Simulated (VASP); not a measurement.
# Dynamics of CoSi2 at finite temperature

Wanted: temperature, pressure and structure of CoSi2 along a short trajectory. The start is a cell from a database of measured crystal structures.

Method: PBE with D3(BJ), spin-polarised from a ferromagnetic start (one magnetic atom a cell); plane waves and PAW (Co, Si), in the first sound run; inputs show where later runs differ, in VASP 6.6.1.

Report form: the programs' logs are mostly left out.

The database entry behind the starting cell differs from later determinations by our own check (0.1 to 0.3 % short, probably kX units), so it need not match the best structure at ambient conditions.

## (1) Starting point

Symmetry: Fm-3m, No. 225, cubic system. Conventional cell: a = 5.356 Å, b = 5.356 Å, c = 5.356 Å, α = 90.00°, β = 90.00°, γ = 90.00°. Nearest to Co lie 8 Si at 2.32 Å. Nearest to Si lie 4 Co at 2.32 Å. Farther neighbours are not listed.

## (2) Relax the host

First cell and atoms are relaxed at a raised cutoff, so that later runs start from this functional's own cell.

Input file INCAR:

```
SYSTEM = CoSi2
PREC = Accurate
ENCUT = 350
EDIFF = 1E-06
NELM = 120
ISMEAR = 0
SIGMA = 0.1
LREAL = .FALSE.
ALGO = Normal
GGA = PE
IVDW = 12
NBANDS = 18
ISPIN = 2
MAGMOM = 2 0 0
LASPH = .TRUE.
LMAXMIX = 4
LORBIT = 11
LWAVE = .FALSE.
LCHARG = .FALSE.
KPAR = 4
IBRION = 2
NSW = 40
ISIF = 3
EDIFFG = -0.02
POTIM = 0.4
```

Input file POSCAR:

```
CoSi2
1.0
    0.0000000000      2.6780000000      2.6780000000
    2.6780000000      0.0000000000      2.6780000000
    2.6780000000      2.6780000000      0.0000000000
Co Si
1 2
Direct
    0.0000000000      0.0000000000      0.0000000000
    0.7500000000      0.7500000000      0.7500000000
    0.2500000000      0.2500000000      0.2500000000
```

Input file KPOINTS:

```
Automatic mesh
0
Gamma
6 6 6
0 0 0
```

Potentials, in the order of the species: Co and Si (PBE family, release 64).

Command:

```
$ mpirun -np 4 vasp_std
```

Run time: 7.6 s. Hardware: 4 MPI ranks of Intel Xeon 6975P-C (Granite Rapids), shared host; peak memory 0.57 GiB.

The moments of the start collapse, so the state is non-magnetic; other starts or orders were not tried. The k-mesh is coarse for a metal. Dispersion corrections of this kind ignore metallic screening and tend to overbind metals. The run keeps the 48 symmetry operations of its start, so it cannot find a distortion of lower symmetry.

Step by step:

| step | energy less that of the first step (eV) | largest force (eV/Å) | pressure (GPa) | volume (Å³) |
| --- | --- | --- | --- | --- |
| 1 | 0.0000 | 0.0000 | -5.65 | 38.41 |
| 2 | -0.0110 | 0.0000 | 4.41 | 36.44 |
| 3 | -0.0215 | 0.0000 | -0.05 | 37.23 |

| conventional cell, symmetrised | before | after | change |
| --- | --- | --- | --- |
| a (Å) | 5.356 | 5.300 | -1.0 % |
| b (Å) | 5.356 | 5.300 | -1.0 % |
| c (Å) | 5.356 | 5.300 | -1.0 % |
| volume (Å³/atom) | 12.80 | 12.41 | -3.1 % |

Final coordinates:

```xyz
3
Lattice="0.0000 2.6502 2.6502 2.6502 0.0000 2.6502 2.6502 2.6502 0.0000" Properties=species:S:1:pos:R:3 pbc="T T T"
Co    0.0000    0.0000    0.0000
Si    3.9753    3.9753    3.9753
Si    1.3251    1.3251    1.3251
```

Numbers from this step:

```yaml
electronic_cycles: 29
electrons: 17
free_energy_toten: -20.64 eV
energy_at_zero_smearing: -20.63 eV
fermi_energy: 10.66 eV
metallic: yes
```

The spin moment in the PAW sphere vanishes on all atoms.

The run ended after 3 ionic steps, 0.022 eV below its first step, once forces and stress met EDIFFG = -0.02.

## (3) Molecular dynamics

This step: PBE with D3(BJ), spin-polarised from a ferromagnetic start; plane waves and PAW (Co, Si) (VASP 6.6.1).

System of this step: CoSi2. The structure is cubic, space group Fm-3m (No. 225). Conventional cell: a = 5.300 Å, b = 5.300 Å, c = 5.300 Å, α = 90.00°, β = 90.00°, γ = 90.00°. Nearest to Co lie 8 Si at 2.30 Å. Nearest to Si lie 4 Co at 2.30 Å. Farther neighbours are not listed.

Few k-points, a looser threshold and, at fixed cell, a modest cutoff make many steps affordable, at some cost in the accuracy of forces and more in that of pressure. The electronic smearing is set to the highest ionic temperature of the stage, and to no less than 300 K.

Input file INCAR:

```
SYSTEM = CoSi2
PREC = Normal
ENCUT = 230
EDIFF = 1E-04
NELM = 120
ISMEAR = -1
SIGMA = 0.1293
LREAL = Auto
ALGO = Fast
GGA = PE
IVDW = 12
NBANDS = 114
ISPIN = 2
MAGMOM = 2 2 2 2 2 2 2 2 0 0 0 0 0 0 0 0 0 0 0 0 0 0 0 0
LASPH = .TRUE.
LMAXMIX = 4
LWAVE = .FALSE.
LCHARG = .FALSE.
NCORE = 4
IBRION = 0
NSW = 180
POTIM = 2
TEBEG = 300
TEEND = 1500
ISYM = 0
ISIF = 2
NELMIN = 4
MAXMIX = 40
NBLOCK = 5
RANDOM_SEED = 472122 0 0
NWRITE = 1
MDALGO = 0
SMASS = -1
```

Input file POSCAR:

```
CoSi2
1.0
    0.0000000000      5.3004441350      5.3004441350
    5.3004441350      0.0000000000      5.3004441350
    5.3004441350      5.3004441350      0.0000000000
Co Si
8 16
Direct
    0.0000000000      0.0000000000      0.0000000000
    0.0000000000      0.0000000000      0.5000000000
    0.0000000000      0.5000000000      0.0000000000
    0.0000000000      0.5000000000      0.5000000000
    0.5000000000      0.0000000000      0.0000000000
    0.5000000000      0.0000000000      0.5000000000
    0.5000000000      0.5000000000      0.0000000000
    0.5000000000      0.5000000000      0.5000000000
    0.3750000000      0.3750000000      0.3750000000
    0.3750000000      0.3750000000      0.8750000000
    0.3750000000      0.8750000000      0.3750000000
    0.3750000000      0.8750000000      0.8750000000
    0.8750000000      0.3750000000      0.3750000000
    0.8750000000      0.3750000000      0.8750000000
    0.8750000000      0.8750000000      0.3750000000
    0.8750000000      0.8750000000      0.8750000000
    0.1250000000      0.1250000000      0.1250000000
    0.1250000000      0.1250000000      0.6250000000
    0.1250000000      0.6250000000      0.1250000000
    0.1250000000      0.6250000000      0.6250000000
    0.6250000000      0.1250000000      0.1250000000
    0.6250000000      0.1250000000      0.6250000000
    0.6250000000      0.6250000000      0.1250000000
    0.6250000000      0.6250000000      0.6250000000
```

Input file KPOINTS:

```
Automatic mesh
0
Gamma
2 2 2
0 0 0
```

Command:

```
$ mpirun -np 4 vasp_std
```

Run time: 25 min. Hardware: 4 MPI ranks; peak memory 1 GiB; 1.7 h of CPU time.

The magnetic state follows from one typed start and may not be the lowest.

Rows from the run:

| time (fs) | T (K) | potential (meV/atom) |
| --- | --- | --- |
| 2.0 | 307 | 0.0 |
| 26.0 | 285 | 49.9 |
| 50.0 | 480 | 59.9 |
| 74.0 | 519 | 85.1 |
| 98.0 | 559 | 111.3 |
| 122.0 | 707 | 98.5 |
| 146.0 | 807 | 89.1 |
| 170.0 | 880 | 73.5 |
| 192.0 | 940 | 76.8 |
| 216.0 | 851 | 119.4 |
| 240.0 | 904 | 216.8 |
| 264.0 | 1226 | 200.1 |
| 288.0 | 1302 | 149.6 |
| 312.0 | 1340 | 140.5 |
| 336.0 | 1388 | 157.3 |
| 360.0 | 1482 | 159.3 |

Mean square displacement at the end: Co 0.065 Å², Si 0.038 Å².

Positions (Å) and forces (eV/Å) at 360.0 fs:

```xyz
24
Lattice="0.000 5.300 5.300 5.300 0.000 5.300 5.300 5.300 0.000" Properties=species:S:1:pos:R:3:forces:R:3 pbc="T T T"
Co    0.116    5.210    5.224   -1.664    0.312    1.962
Co    8.146    2.951    5.229   -2.948   -2.449    0.767
Co    2.486    0.240    2.490    0.786   -1.712    0.891
Co    5.399    7.758    7.900    0.656    0.291    0.282
Co   10.474    8.124    8.108    0.263   -1.038   -1.417
Co    2.717    5.136    2.752    0.202    2.002   -0.848
Co    8.000    7.806    5.268    0.136    0.985    1.195
Co    5.113    5.148    5.290    1.173    0.596   -0.372
Si    4.108    3.811    3.744   -1.326   -0.364    2.184
Si    6.705    6.678    3.869   -1.700    1.004    1.338
Si    6.568    4.049    6.656    0.183   -1.496    0.059
Si    9.290    6.568    6.806   -0.893    0.572   -0.702
Si    4.029    6.573    6.564   -0.521    1.466    0.259
Si    6.614    9.189    6.702    0.617   -0.055   -1.009
Si    6.694    6.666    9.456    1.010    0.155   -1.506
Si    9.128    9.487    9.200    0.578    0.797   -0.753
Si    1.032    1.306    1.304    1.774    1.701    0.514
Si    4.064    3.962    1.355    0.407   -0.090   -0.149
Si    4.101    1.292    4.136   -0.491    0.299   -1.643
Si    6.463    4.081    4.002    2.237   -0.890   -0.771
Si    1.354    4.029    4.001    0.639   -1.646    0.059
Si    4.030    6.639    4.077   -0.747    0.187   -0.396
Si    3.822    4.128    6.721    0.127   -1.772   -0.527
Si    6.704    6.411    6.515   -0.494    1.156    0.577
```

Numbers from this step:

```
electronic cycles                          : 736
electrons                                  : 136
mean temperature over the second half      : 1175 K
mean potential energy over the second half : -6.690 eV/atom
```

Second half of the stage. Table of pair distribution g(r) by r; read off at these points:

| r (Å) | Si-Si | Si-Co | Co-Co |
| --- | --- | --- | --- |
| 0.04 | 0 | 0 | 0 |
| 0.21 | 0 | 0 | 0 |
| 0.47 | 0 | 0 | 0 |
| 0.64 | 0 | 0 | 0 |
| 0.90 | 0 | 0 | 0 |
| 1.07 | 0 | 0 | 0 |
| 1.24 | 0 | 0 | 0 |
| 1.50 | 0 | 0 | 0 |
| 1.67 | 0 | 0 | 0 |
| 1.84 | 0 | 0 | 0 |
| 2.10 | 0 | 1.52 | 0 |
| 2.27 | 0.154 | 8.62 | 0 |
| 2.53 | 2.85 | 1.06 | 0 |
| 2.61 | 3.01 | 0.284 | 0 |
| 2.70 | 2.25 | 0.059 | 0 |
| 2.87 | 1.06 | 0 | 0 |
| 3.13 | 0.14 | 0 | 0 |
| 3.30 | 0.06 | 0 | 0.45 |
| 3.47 | 0.741 | 0 | 1.15 |
| 3.73 | 3.29 | 0 | 5.49 |
| 3.90 | 1.92 | 0.251 | 4.07 |
| 4.16 | 0.167 | 1.92 | 0.4 |
| 4.33 | 0.434 | 3.61 | 0 |
| 4.50 | 1.22 | 3.00 | 0 |
| 4.59 | 1.46 | 1.99 | 0.068 |
| 4.76 | 0.776 | 0.697 | 0.089 |
| 4.93 | 0.323 | 0.151 | 0.296 |
| 5.10 | 0.432 | 0.008 | 0.819 |
| 5.36 | 0.6 | 0.118 | 1.02 |
| 5.53 | 0.558 | 0.667 | 0.65 |
| 5.79 | 1.72 | 2.69 | 0.069 |
| 5.96 | 2.29 | 1.26 | 0.17 |

From every step, with the plain mean of all displacements taken off; figures from the saved frames alone differ a little. Mean square displacement against time:

| time (fs) | Co (Å²) | Si (Å²) |
| --- | --- | --- |
| 10 | 0.0016 | 0.0019 |
| 20 | 0.00635 | 0.0069 |
| 30 | 0.0139 | 0.0129 |
| 40 | 0.0239 | 0.0188 |
| 50 | 0.0334 | 0.0245 |
| 60 | 0.0423 | 0.0307 |
| 70 | 0.0516 | 0.036 |
| 80 | 0.0597 | 0.0394 |
| 90 | 0.0634 | 0.0421 |
| 100 | 0.0602 | 0.0443 |
| 110 | 0.0526 | 0.0435 |
| 120 | 0.0465 | 0.0383 |
| 130 | 0.043 | 0.0285 |
| 140 | 0.0382 | 0.0183 |
| 150 | 0.0293 | 0.0135 |
| 160 | 0.018 | 0.0155 |
| 170 | 0.00995 | 0.0199 |
| 180 | 0.0096 | 0.0233 |
| 190 | 0.0185 | 0.0246 |
| 200 | 0.0335 | 0.0275 |
| 210 | 0.0492 | 0.0372 |
| 220 | 0.0635 | 0.0543 |
| 230 | 0.0762 | 0.0731 |
| 240 | 0.0858 | 0.0841 |
| 250 | 0.0919 | 0.0817 |
| 260 | 0.0915 | 0.0683 |
| 270 | 0.083 | 0.0555 |
| 280 | 0.0687 | 0.0495 |
| 290 | 0.0526 | 0.0476 |
| 300 | 0.0397 | 0.0475 |
| 310 | 0.0354 | 0.0477 |
| 320 | 0.0379 | 0.0449 |
| 330 | 0.0419 | 0.0408 |
| 340 | 0.0471 | 0.0403 |
| 350 | 0.0563 | 0.0379 |

## (4) Results

| Property | Result |
| --- | --- |
| stage 1 (rescale, 300 to 1500 K) | mean temperature over the second half 1175 K |

**Reading.** Over the second half of the last stage the temperature averages 1175 K, against a target of 1500 K at its end. The stage lasts 358 fs, and over its second half the mean square displacements average 0.056 Å² for Co and 0.050 Å² for Si. In the last stage all atoms vibrate about fixed places. The run is short and the cell small, so averages carry sampling noise and a crystal can overheat past its melting point. Pair distances beyond half the cell's width count periodic images.

[Lines on the potential files, build, host, timing and source positions are cut from VASP's logs without a mark.]

[Logs are printed without paths, hosts, clocks, repeated set-up lines and the standing remarks that a program may print on its own settings, such as how far it seeks lower states.]

[Hosts, paths, dates, database ids (printed as entryN), source tags and the programs' standing remarks are cut or masked in the printed files.]

[Runs that stopped without an error message from VASP are left out.]
